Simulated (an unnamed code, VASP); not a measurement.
# HfS2: VASP beside the unnamed code

Aim: how closely do two programs agree when they are given the same cell, functional and k mesh? The cell is taken from a series of VASP runs on this material, whose earlier steps may have relaxed, scaled or displaced it; both programs get it as it stands. Other levels of theory on this material are compared in a session of their own.

Main program and level: unnamed code; plane waves, with VASP 6.6.1 beside it; band structure at PBE, spin-orbit coupling.

## (1) Starting point

The structure is trigonal, space group P-3m1 (No. 164). The conventional cell has a = 3.640 Å, b = 3.640 Å, c = 6.056 Å, α = 90.00°, β = 90.00°, γ = 120.00°. Hf has 6 S at 2.55 Å nearest. Nearest to S lie 3 Hf at 2.55 Å. Farther neighbours and most contacts between anions are not listed.

Structure file:

```xyz
3
Lattice="3.6397 0.0000 0.0000 -1.8198 3.1520 0.0000 0.0000 0.0000 6.0556" Properties=species:S:1:pos:R:3 pbc="T T T"
Hf    0.0000    0.0000    0.0000
S     1.8198    1.0507    4.6133
S     0.0000    2.1014    1.4423
```

## (2) VASP: band structure, PBE, spin-orbit coupling

The same path points are solved in both programs, so levels can be compared one by one.

Lines of VASP's logs that name or quote its potential files are left out.

INCAR reads:

```
SYSTEM = HfS2
PREC = Accurate
ENCUT = 400
EDIFF = 1E-06
NELM = 100
ISMEAR = 0
SIGMA = 0.02
LREAL = .FALSE.
ALGO = Normal
GGA = PE
LNONCOLLINEAR = .TRUE.
MAGMOM = 0 0 0 0 0 0 0 0 0
NBANDS = 34
GGA_COMPAT = .FALSE.
LASPH = .TRUE.
LSORBIT = .TRUE.
LMAXMIX = 4
LORBIT = 11
LWAVE = .FALSE.
LCHARG = .FALSE.
KPAR = 4
ISIF = 2
```

POSCAR reads:

```
HfS2
1.0
    3.6396640000      0.0000000000      0.0000000000
   -1.8198320000      3.1520420000      0.0000000000
    0.0000000000      0.0000000000      6.0555620000
Hf S
1 2
Direct
    0.0000000000      0.0000000000      0.0000000000
    0.6666670000      0.3333330000      0.7618284402
    0.3333330000      0.6666670000      0.2381715598
```

KPOINTS reads:

```
Automatic mesh
0
Gamma
8 8 6
0 0 0
```

KPOINTS_OPT reads:

```
Line mode
16
Line-mode
Reciprocal
  0.00000000   0.00000000   0.00000000 GAMMA
  0.50000000   0.00000000   0.00000000 M

  0.50000000   0.00000000   0.00000000 M
  0.33333333   0.33333333   0.00000000 K

  0.33333333   0.33333333   0.00000000 K
  0.00000000   0.00000000   0.00000000 GAMMA

  0.00000000   0.00000000   0.00000000 GAMMA
  0.00000000   0.00000000   0.50000000 A

  0.00000000   0.00000000   0.50000000 A
  0.50000000   0.00000000   0.50000000 L

  0.50000000   0.00000000   0.50000000 L
  0.33333333   0.33333333   0.50000000 H

  0.33333333   0.33333333   0.50000000 H
  0.00000000   0.00000000   0.50000000 A

  0.50000000   0.00000000   0.50000000 L
  0.50000000   0.00000000   0.00000000 M

  0.33333333   0.33333333   0.00000000 K
  0.33333333   0.33333333   0.50000000 H
```

The projector-augmented-wave data sets are Hf_pv and S (PBE family, release 64).

On the command line:

```console
$ mpirun -np 4 vasp_ncl
```

Numbers of over 12 decimals in the logs are rounded to 6 here.

The program printed:

```text
[banner, memory and clock lines left out]
running    4 mpi-ranks, on    1 nodes
 distrk:  each k-point on    1 cores,    4 groups
 distr:  one band on    1 cores,    1 groups

 POSCAR found type information on POSCAR HfS
 POSCAR found :  2 types and       3 ions
 LDA part: xc-table for (Slater+PW92), standard interpolation
 POSCAR, INCAR and KPOINTS ok, starting setup
 FFT: planning ... GRIDC
 FFT: planning ... GRID_SOFT
 FFT: planning ... GRID
 WAVECAR not read
 entering main loop
       N       E                     dE             d eps       ncg     rms          rms(c)
DAV:   1     0.989246976128E+02    0.98925E+02   -0.91569E+03  3488   0.938E+02
DAV:   2    -0.182247390451E+02   -0.11715E+03   -0.11193E+03  4380   0.245E+02
DAV:   3    -0.252807504924E+02   -0.70560E+01   -0.69961E+01  4352   0.520E+01
DAV:   4    -0.254151543847E+02   -0.13440E+00   -0.13424E+00  4520   0.842E+00
DAV:   5    -0.254179339396E+02   -0.27796E-02   -0.27786E-02  4538   0.116E+00    0.550E+01
DAV:   6    -0.236499045793E+02    0.17680E+01   -0.37222E+00  3846   0.108E+01    0.382E+01
DAV:   7    -0.235616898586E+02    0.88215E-01   -0.90933E-01  4342   0.608E+00    0.187E+01
DAV:   8    -0.235903910632E+02   -0.28701E-01   -0.14000E-01  4450   0.200E+00    0.323E+00
DAV:   9    -0.235613101035E+02    0.29081E-01   -0.88649E-02  3848   0.172E+00    0.947E-01
DAV:  10    -0.235612634842E+02    0.46619E-04   -0.15429E-02  4340   0.697E-01    0.466E-01
DAV:  11    -0.235612868701E+02   -0.23386E-04   -0.71536E-04  4108   0.157E-01    0.127E-01
DAV:  12    -0.235613064333E+02   -0.19563E-04   -0.26096E-05  4422   0.355E-02    0.643E-02
DAV:  13    -0.235613161517E+02   -0.97184E-05   -0.12029E-05  3700   0.222E-02    0.515E-02
DAV:  14    -0.235613169747E+02   -0.82302E-06   -0.87777E-06  4368   0.168E-02
   1 F= -.23561317E+02 E0= -.23561317E+02  d E =-.230685E-21  mag=    -0.0000    -0.0000    -0.0000
 Start KPOINTS_OPT (optional k-point list driver)
k-point batch [1-50\144]
       N       E                     dE             ncg
DAV:   1    -0.400493830399E+04   -0.24326E+05     3640
DAV:   2    -0.949087332850E+04   -0.54859E+04     4380
DAV:   3    -0.981944710351E+04   -0.32857E+03     4378
DAV:   4    -0.982634442325E+04   -0.68973E+01     4338
DAV:   5    -0.982652012700E+04   -0.17570E+00     4420
DAV:   6    -0.982652537689E+04   -0.52499E-02     4402
DAV:   7    -0.982652556744E+04   -0.19055E-03     4436
DAV:   8    -0.982652557610E+04   -0.86605E-05     3680
DAV:   9    -0.982652557659E+04   -0.48619E-06     3002
[...]
k-point batch [101-144\144]
       N       E                     dE             ncg
DAV:   1     0.549987418332E+03   -0.29052E+05     3272
DAV:   2    -0.419072301360E+04   -0.47407E+04     3800
DAV:   3    -0.446570938166E+04   -0.27499E+03     3824
DAV:   4    -0.447127689402E+04   -0.55675E+01     3888
DAV:   5    -0.447140893355E+04   -0.13204E+00     3802
DAV:   6    -0.447141313630E+04   -0.42028E-02     3916
DAV:   7    -0.447141327926E+04   -0.14296E-03     3784
DAV:   8    -0.447141328565E+04   -0.63848E-05     3198
DAV:   9    -0.447141328603E+04   -0.38625E-06     2488
```

OUTCAR, selected parts (step 2):

```text
ion  position               nearest neighbor table
   1  0.000  0.000  0.000-   2 2.55   3 2.55   2 2.55   3 2.55   2 2.55   3 2.55
   2  0.667  0.333  0.762-   1 2.55   1 2.55   1 2.55
   3  0.333  0.667  0.238-   1 2.55   1 2.55   1 2.55

  LATTYP: Found a hexagonal cell.
 ALAT       =     3.6396640000
 C/A-ratio  =     1.6637695128

 Subroutine GETGRP returns: Found 12 space group operations
 (whereof 12 operations were pure point group operations)

The static configuration has the point symmetry D_3d.

 Found     50 irreducible k-points:

   k-points           NKPTS =     50   k-points in BZ     NKDIM =     50   number of bands    NBANDS=     34

   dimension x,y,z NGX =    24 NGY =   24 NGZ =   40
   dimension x,y,z NGXF=    48 NGYF=   48 NGZF=   80

   ENCUT  =  400.0 eV  29.40 Ry    5.42 a.u.   5.94  5.94  9.88*2*pi/ulx,y,z

   NELECT =      22.0000    total number of electrons

 k-points in reciprocal lattice and weights: Automatic mesh
   0.00000000  0.00000000  0.00000000       0.003
   0.12500000 -0.00000000  0.00000000       0.016
   0.25000000 -0.00000000  0.00000000       0.016
   0.37500000  0.00000000  0.00000000       0.016
   0.50000000 -0.00000000  0.00000000       0.008
   0.12500000  0.12500000  0.00000000       0.016
   0.25000000  0.12500000  0.00000000       0.031
   0.37500000  0.12500000  0.00000000       0.031
   0.25000000  0.25000000  0.00000000       0.016
[...]
0.25000000  0.25000000  0.50000000       0.016
   0.37500000  0.25000000  0.50000000       0.016

 average (electrostatic) potential at core
       1 -39.6564       2 -87.5298       3 -87.5298

 E-fermi :   3.0363

 k-point     1 :       0.0000    0.0000    0.0000
  band No.  band energies     occupation
    ...
     18       2.7195      1.00000
     19       2.8690      1.00000
     20       2.8690      1.00000
     21       2.9108      1.00000
     22       2.9108      1.00000
     23       4.8570      0.00000
     24       4.8570      0.00000
     25       4.9021      0.00000
     26       4.9021      0.00000
     27       5.5739      0.00000
    ...

 k-point     2 :       0.1250   -0.0000    0.0000
  band No.  band energies     occupation
    ...
     18       1.8236      1.00000
     19       2.4498      1.00000
     20       2.4498      1.00000
     21       2.8713      1.00000
     22       2.8713      1.00000
     23       4.8729      0.00000
     24       4.8729      0.00000
     25       5.3589      0.00000
     26       5.3589      0.00000
     27       5.8463      0.00000
    ...

 k-point     3 :       0.2500   -0.0000    0.0000
  band No.  band energies     occupation
    ...
     18       0.4525      1.00000
     19       1.9103      1.00000
     20       1.9103      1.00000
     21       2.4825      1.00000
     22       2.4825      1.00000
     23       4.5503      0.00000
     24       4.5503      0.00000
     25       6.0851      0.00000
     26       6.0851      0.00000
     27       6.4181      0.00000
    ...

  Total        0.1557535      0.1557535      0.4216624      0.0000000      0.0000000      0.0000000
  in kB        3.5920353      3.5920365      9.7245096      0.0000000      0.0000000      0.0000000
  external PRESSURE =       5.6361938 kB  Pullay stress =       0.0000000 kB

  energy-cutoff  :      400.00
  volume of cell :       69.47
      direct lattice vectors                 reciprocal lattice vectors
     3.639664000  0.000000000  0.000000000     0.274750636  0.158627328  0.000000000
    -1.819832000  3.152042000  0.000000000     0.000000000  0.317254656  0.000000000
     0.000000000  0.000000000  6.055562000     0.000000000  0.000000000  0.165137439

 POSITION                                       TOTAL-FORCE (eV/Angst)
 -----------------------------------------------------------------------------------
      0.00000      0.00000      0.00000        -0.000000      0.000000      0.000000
      1.81983      1.05068      4.61330        -0.000000      0.000000      0.000733
     -0.00000      2.10136      1.44226         0.000000     -0.000000     -0.000733
 -----------------------------------------------------------------------------------
    total drift:                                0.000000     -0.000000      0.000000

  FREE ENERGIE OF THE ION-ELECTRON SYSTEM (eV)
  ---------------------------------------------------
  free  energy   TOTEN  =       -23.5613169747 eV

  energy  without entropy=      -23.5613169747  energy(sigma->0) =      -23.56131697

 Spin-Orbit-Coupling matrix elements
 Ion:    1  E_soc:     -1.2847287
 Ion:    2  E_soc:     -0.0030413
 Ion:    3  E_soc:     -0.0030413

 total charge
# of ion       s       p       d       tot
------------------------------------------
    1        0.310   6.569   1.432   8.311
    2        1.342   2.426   0.000   3.768
    3        1.342   2.426   0.000   3.768
--------------------------------------------------
tot          2.993  11.421   1.432  15.847

 magnetization (x)
# of ion       s       p       d       tot
------------------------------------------
    1        0.000   0.000   0.000   0.000
    2        0.000   0.000   0.000   0.000
    3        0.000   0.000   0.000   0.000
--------------------------------------------------
tot          0.000   0.000   0.000   0.000

 magnetization (y)
# of ion       s       p       d       tot
------------------------------------------
    1        0.000   0.000   0.000   0.000
    2        0.000  -0.000   0.000  -0.000
    3       -0.000   0.000   0.000  -0.000
--------------------------------------------------
tot         -0.000  -0.000   0.000  -0.000

 magnetization (z)
# of ion       s       p       d       tot
------------------------------------------
    1        0.000   0.000   0.000   0.000
    2        0.000   0.000   0.000   0.000
    3        0.000   0.000   0.000   0.000
--------------------------------------------------
tot          0.000   0.000   0.000   0.000

[... 3 further parts left out ...]
```

The run ends at a pressure of 0.56 GPa, with forces up to 7.3e-4 eV/Å.

[end of part 1 of 2]

[Lines on the potential files, build, host, timing and source positions are cut from VASP's logs without a mark.]

[Logs are printed without paths, hosts, clocks, repeated set-up lines and the standing remarks that a program may print on its own settings, such as how far it seeks lower states.]

[Hosts, paths, dates, database ids (printed as entryN), source tags and the programs' standing remarks are cut or masked in the printed files.]
